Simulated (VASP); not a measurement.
# TlBi2 (P6/mmm) in VASP: relaxation of shape and atoms at fixed volume with PBEsol

Aim: the relaxation of shape and atoms at fixed volume of TlBi2 with PBEsol.

Everything below comes from runs of VASP 6.6.1. Logs are shortened: lines on timing, memory, paths and dates and some standing lists are left out, and cuts for length are marked.

## Step 1: The cell of the first run

It takes space group P6/mmm (No. 191, hexagonal). Conventional cell: a = 5.457 Å, b = 5.457 Å, c = 3.234 Å, α = 90.00°, β = 90.00°, γ = 120.00°. Tl (site symmetry 6/mmm) has 2 Tl at 3.23 Å and 12 Bi at 3.54 Å within 4.3 Å. Bi (site symmetry -6m2) has 5 Bi at 3.15 to 3.23 Å and 6 Tl at 3.54 Å within 4.1 Å.

## Step 2: Relaxation of shape and atoms at fixed volume, PBEsol (27.81 Å³/atom)

INCAR reads:

```
SYSTEM = TlBi2
PREC = Accurate
ENCUT = 600
EDIFF = 1E-7
ISMEAR = 0
SIGMA = 0.1
LREAL = .False.
LASPH = .True.
NELM = 80
ALGO = Fast
ISIF = 4
LWAVE = .False.
LCHARG = .False.
GGA = PS
IBRION = 2
NSW = 50
EDIFFG = -0.01
```

KPOINTS reads:

```
regular mesh
0
Gamma
  12 12 12
  0 0 0
```

POSCAR reads:

```
TlBi2
1.0
    5.4572935692      0.0000000000      0.0000000000
   -2.7286467846      4.7261548669      0.0000000000
    0.0000000000      0.0000000000      3.2343197353
Tl Bi
1 2
Direct
    0.0000000000      0.0000000000      0.0000000000
    0.6666666667      0.3333333333      0.5000000000
    0.3333333333      0.6666666667      0.5000000000
```

Potentials or basis: VASP PAW PBE potentials, release 64 (Tl_d, Bi_d).

On the command line:

```bash
> cat potpaw_PBE.64/Tl_d/POTCAR potpaw_PBE.64/Bi_d/POTCAR > POTCAR
> mpirun -np 1 vasp_std > vasp.out
```

OUTCAR:

```text
SYSTEM = TlBi2
   PREC = Accurate
   ENCUT = 600
   EDIFF = 1E-7
   ISMEAR = 0
   LREAL = .False.
   LASPH = .True.
   NELM = 80
   ISIF = 4
   GGA = PS
   IBRION = 2
   NSW = 50
   EDIFFG = -0.01

 ion  position               nearest neighbor table
   1  0.000  0.000  0.000-   2 3.54   3 3.54   2 3.54   3 3.54   2 3.54   2 3.54   3 3.54   3 3.54
                             2 3.54   2 3.54   3 3.54   3 3.54
   2  0.667  0.333  0.500-   3 3.15   3 3.15   3 3.15   1 3.54   1 3.54   1 3.54   1 3.54   1 3.54
                             1 3.54
   3  0.333  0.667  0.500-   2 3.15   2 3.15   2 3.15   1 3.54   1 3.54   1 3.54   1 3.54   1 3.54
                             1 3.54

  LATTYP: Found a hexagonal cell.
 ALAT       =     5.4572935692
 C/A-ratio  =     0.5926600236

  Lattice vectors:

 A1 = (   5.4572935692,   0.0000000000,   0.0000000000)
 A2 = (  -2.7286467846,   4.7261548669,   0.0000000000)
 A3 = (   0.0000000000,   0.0000000000,   3.2343197353)

Analysis of symmetry for initial positions (statically):
=====================================================================
 Subroutine PRICEL returns:
 Original cell was already a primitive cell.

 Routine SETGRP: Setting up the symmetry group for a
 hexagonal supercell.

 Subroutine GETGRP returns: Found 24 space group operations
 (whereof 24 operations were pure point group operations)
 out of a pool of 24 trial point group operations.

The static configuration has the point symmetry D_6h.

Analysis of symmetry for dynamics (positions and initial velocities):
=====================================================================
 Subroutine PRICEL returns:
 Original cell was already a primitive cell.

 Routine SETGRP: Setting up the symmetry group for a
 hexagonal supercell.

 Subroutine GETGRP returns: Found 24 space group operations
 (whereof 24 operations were pure point group operations)
 out of a pool of 24 trial point group operations.

The dynamic configuration has the point symmetry D_6h.

 Subroutine INISYM returns: Found 24 space group operations
 (whereof 24 operations are pure point group operations),
 and found     1 'primitive' translations

----------------------------------------------------------------------------------------

                                     Primitive cell

  volume of cell :      83.4196

  direct lattice vectors                    reciprocal lattice vectors
     5.457293569  0.000000000  0.000000000     0.183241013  0.105794248  0.000000000
    -2.728646785  4.726154867  0.000000000     0.000000000  0.211588496  0.000000000
     0.000000000  0.000000000  3.234319735     0.000000000  0.000000000  0.309184027

  length of vectors
     5.457293569  5.457293569  3.234319735     0.211588496  0.211588496  0.309184027

  position of ions in fractional coordinates (direct lattice)
     0.000000000  0.000000000  0.000000000
     0.666666667  0.333333333  0.500000000
     0.333333333  0.666666667  0.500000000

  ion indices of the primitive-cell ions
   primitive index   ion index
                 1           1
                 2           2
                 3           3

----------------------------------------------------------------------------------------

 KPOINTS: regular mesh

Automatic generation of k-mesh.
 Grid dimensions read from file:
 generate k-points for:   12   12   12

 Generating k-lattice:

  Cartesian coordinates                     Fractional coordinates (reciprocal lattice)
     0.015270084  0.008816187  0.000000000     0.083333333 -0.000000000  0.000000000
     0.000000000  0.017632375  0.000000000     0.000000000  0.083333333  0.000000000
     0.000000000  0.000000000  0.025765336     0.000000000  0.000000000  0.083333333

  Length of vectors
     0.017632375  0.017632375  0.025765336

  Shift w.r.t. Gamma in fractional coordinates (k-lattice)
     0.000000000  0.000000000  0.000000000

 Subroutine IBZKPT returns following result:
 ===========================================

 Found    133 irreducible k-points:

 Following reciprocal coordinates:
            Coordinates               Weight
  0.000000  0.000000  0.000000      1.000000
  0.083333  0.000000  0.000000      6.000000
  0.166667  0.000000  0.000000      6.000000
  0.250000  0.000000  0.000000      6.000000
  0.333333  0.000000  0.000000      6.000000
  0.416667  0.000000  0.000000      6.000000
[... 16 lines left out ...]
  0.250000  0.000000  0.083333     12.000000
  0.333333  0.000000  0.083333     12.000000
 [... further k-points ...]
   k-points           NKPTS =    133   k-points in BZ     NKDIM =    133   number of bands    NBANDS=     25
   number of dos      NEDOS =    301   number of ions     NIONS =      3
   total plane-waves  NPLWV =  64512
   dimension x,y,z NGX =    48 NGY =   48 NGZ =   28
   dimension x,y,z NGXF=    96 NGYF=   96 NGZF=   56
   ions per type =               1   2
   NGX,Y,Z   is equivalent  to a cutoff of  14.62, 14.62, 14.39 a.u.
   NGXF,Y,Z  is equivalent  to a cutoff of  29.24, 29.24, 28.78 a.u.
 SYSTEM =  TlBi2
   PREC   = accura    normal or accurate (medium, high low for compatibility)
   ISTART =      0    job   : 0-new  1-cont  2-samecut
   ICHARG =      2    charge: 1-file 2-atom 10-const
   ISPIN  =      1    spin polarized calculation?
   LNONCOLLINEAR =      F non collinear calculations
   LSORBIT =      F    spin-orbit coupling
   LASPH  =      T    aspherical Exc in radial PAW
   ENCUT  =  600.0 eV  44.10 Ry    6.64 a.u.  10.90 10.90  6.46*2*pi/ulx,y,z
   NELM   =     80;   NELMIN=  2; NELMDL= -5     # of ELM steps
   EDIFF  = 0.1E-06   stopping-criterion for ELM
   LREAL  =      F    real-space projection
   EDIFFG = -.1E-01   stopping-criterion for IOM
   NSW    =     50    number of steps for IOM
   IBRION =      2    ionic relax: 0-MD 1-quasi-New 2-CG
   NFREE  =      1    steps in history (QN), initial steepest desc. (CG)
   ISIF   =      4    stress and relaxation
   ISYM   =      2    0-nonsym 1-usesym 2-fastsym
   POTIM  = 0.5000    time-step for ionic-motion
   TEBEG  =    0.0;   TEEND  =   0.0 temperature during run
   PSTRESS=    0.0 pullay stress
   NELECT =      43.0000    total number of electrons
   NUPDOWN=      -1.0000    fix difference up-down
   EMIN   =  10.00;   EMAX   =-10.00  energy-range for DOS
   EFERMI =   0.00;   METHOD = LEGACY
   ISMEAR =     0;   SIGMA  =   0.10  broadening in eV -4-tet -1-fermi 0-gaus
   EFERMI_NEDOS =   21; number of points for ismear=-14 and -15
   IALGO  =     68    algorithm
   IMIX   =      4    mixing-type and parameters
     AMIX     =   0.40;   BMIX     =  1.00
     AMIX_MAG =   1.60;   BMIX_MAG =  1.00
  volume/ion in A,a.u.               =      27.81       187.65
  Fermi-wavevector in a.u.,A,eV,Ry     =   1.312628  2.480507 23.442724  1.722992
  Thomas-Fermi vector in A             =   2.443007
   LORBIT       =      0    0 simple, 1 ext, 2 COOP (PROOUT), +10 PAW based schemes
   GGA     = PS    functional components
   LHFCALC =     F    Hartree Fock is set to
   AEXX    =    0.0000 exact exchange contribution
   IVDW    =     0    specifies the selected vdW correction
   LEPSILON=     F    determine dielectric tensor
   LRPA    =     F    only Hartree local field effects (RPA)
 conjugate gradient relaxation of ions
 non-spin polarized calculation
 RMM-DIIS sequential band-by-band and
 Gauss-broadening in eV      SIGMA  =   0.10
  energy-cutoff  :      600.00
  volume of cell :       83.42
 maximum number of plane-waves:      2815
 NGX is ok and might be reduce to    48
   NGX = 21   NGY = 21   NGZ = 13

 number of electron      42.9999998 magnetization

 Free energy of the ion-electron system (eV)
  ---------------------------------------------------
  ext. energy  EPLUGINS =         0.00000000
  ---------------------------------------------------
  free energy    TOTEN  =       -11.18377793 eV

  energy without entropy =      -11.17543528  energy(sigma->0) =      -11.17960660

 E-fermi :   8.4664     XC(G=0): -10.8121

 val. band max:        8.4572668182   @ k =   0.0833   0.0000   0.3333
 cond. band min:       8.4705550149   @ k =   0.0833   0.0833   0.4167
 fundamental gap:      0.0132881968
 Fermi energy:         8.4663650881

 k-point     1 :       0.0000    0.0000    0.0000
  band No.  band energies     occupation
      1     -14.7070      2.00000
      2     -14.5593      2.00000
      3     -14.5565      2.00000
      4     -14.5565      2.00000
      5     -14.4523      2.00000
      6     -14.4523      2.00000
[... 17 lines left out ...]
     24      14.9541      0.00000
     25      15.5140      0.00000

 k-point     2 :       0.0833    0.0000    0.0000
  band No.  band energies     occupation
      1     -14.7061      2.00000
      2     -14.5790      2.00000
      3     -14.5631      2.00000
      4     -14.5413      2.00000
      5     -14.4527      2.00000
      6     -14.4513      2.00000
[... 17 lines left out ...]
     24      14.8495      0.00000
     25      15.5360      0.00000

 k-point     3 :       0.1667    0.0000    0.0000
  band No.  band energies     occupation
      1     -14.7034      2.00000
      2     -14.6018      2.00000
      3     -14.5783      2.00000
      4     -14.5306      2.00000
      5     -14.4539      2.00000
      6     -14.4485      2.00000
[... 17 lines left out ...]
     24      14.0895      0.00000
     25      14.6123      0.00000

 k-point     4 :       0.2500    0.0000    0.0000
  band No.  band energies     occupation
      1     -14.6990      2.00000
      2     -14.6240      2.00000
      3     -14.5952      2.00000
      4     -14.5252      2.00000
      5     -14.4556      2.00000
      6     -14.4441      2.00000
[... 17 lines left out ...]
     24      12.6504      0.00000
     25      14.2205      0.00000
[... 477 lines left out ...]
 k-point    22 :       0.1667    0.0000    0.0833
  band No.  band energies     occupation
      1     -14.6846      2.00000
      2     -14.5920      2.00000
      3     -14.5775      2.00000
      4     -14.5183      2.00000
      5     -14.4617      2.00000
      6     -14.4561      2.00000
[... 17 lines left out ...]
     24      13.4646      0.00000
     25      14.0886      0.00000

 k-point    23 :       0.2500    0.0000    0.0833
  band No.  band energies     occupation
      1     -14.6808      2.00000
      2     -14.6135      2.00000
      3     -14.5943      2.00000
      4     -14.5135      2.00000
      5     -14.4633      2.00000
      6     -14.4517      2.00000
[... 17 lines left out ...]
     24      12.6227      0.00000
     25      13.1613      0.00000

 k-point    24 :       0.3333    0.0000    0.0833
  band No.  band energies     occupation
      1     -14.6756      2.00000
      2     -14.6325      2.00000
      3     -14.6085      2.00000
      4     -14.5117      2.00000
      5     -14.4649      2.00000
      6     -14.4465      2.00000
[... 17 lines left out ...]
     24      11.5853      0.00000
     25      12.7117      0.00000

 [... further k-points ...]
[... 5 lines left out ...]
  --------------------------------------------------------------------------------------
  -------------------------------------------------------------------------------------
  Total        2.9700150      2.9700150      2.9409628      0.0000000      0.0000000      0.0000000
  in kB       57.0428234     57.0428234     56.4848393      0.0000000      0.0000000      0.0000000
  external PRESSURE =      56.8568287 kB  Pullay stress =       0.0000000 kB

 VOLUME and BASIS-vectors are now :
 -----------------------------------------------------------------------------
  energy-cutoff  :      600.00
  volume of cell :       83.42
      direct lattice vectors                 reciprocal lattice vectors
     5.457293569  0.000000000  0.000000000     0.183241013  0.105794248  0.000000000
    -2.728646785  4.726154867  0.000000000     0.000000000  0.211588496  0.000000000
     0.000000000  0.000000000  3.234319735     0.000000000  0.000000000  0.309184027

 POSITION                                       TOTAL-FORCE (eV/Angst)
 -----------------------------------------------------------------------------------
      0.00000      0.00000      0.00000        -0.000000      0.000000      0.000000
      2.72865      1.57538      1.61716         0.000000      0.000000      0.000000
     -0.00000      3.15077      1.61716        -0.000000      0.000000      0.000000
 -----------------------------------------------------------------------------------
    total drift:                               -0.000000      0.000000     -0.000000

  FREE ENERGIE OF THE ION-ELECTRON SYSTEM (eV)
  ---------------------------------------------------
  free  energy   TOTEN  =       -11.1837779307 eV

  energy  without entropy=      -11.1754352750  energy(sigma->0) =      -11.17960660

 reached required accuracy - stopping structural energy minimisation
```

Wall time 15 min (1 thread of Intel Xeon 8259CL, shared host); peak memory 0.44 GiB.

What came out:

```
Free energy             : -11.1838 eV
Pressure after relaxing : 5.7 GPa
Band gap on the k mesh  : zero (an odd number of electrons rules out a gap without spin polarisation)
```

Final structure:
```yaml
crystal:
  lattice:
    - [5.45729, 0.00000, 0.00000]
    - [-2.72865, 4.72615, 0.00000]
    - [0.00000, 0.00000, 3.23432]
  atoms:
    - { symbol: Tl, position: [0.00000, 0.00000, 0.00000] }
    - { symbol: Bi, position: [0.66667, 0.33333, 0.50000] }
    - { symbol: Bi, position: [0.33333, 0.66667, 0.50000] }
```

Caveat: the PAW data sets were made with another functional, which shifts forces and pressure a little; spin-orbit coupling is left out, which moves the levels of the heavy elements.
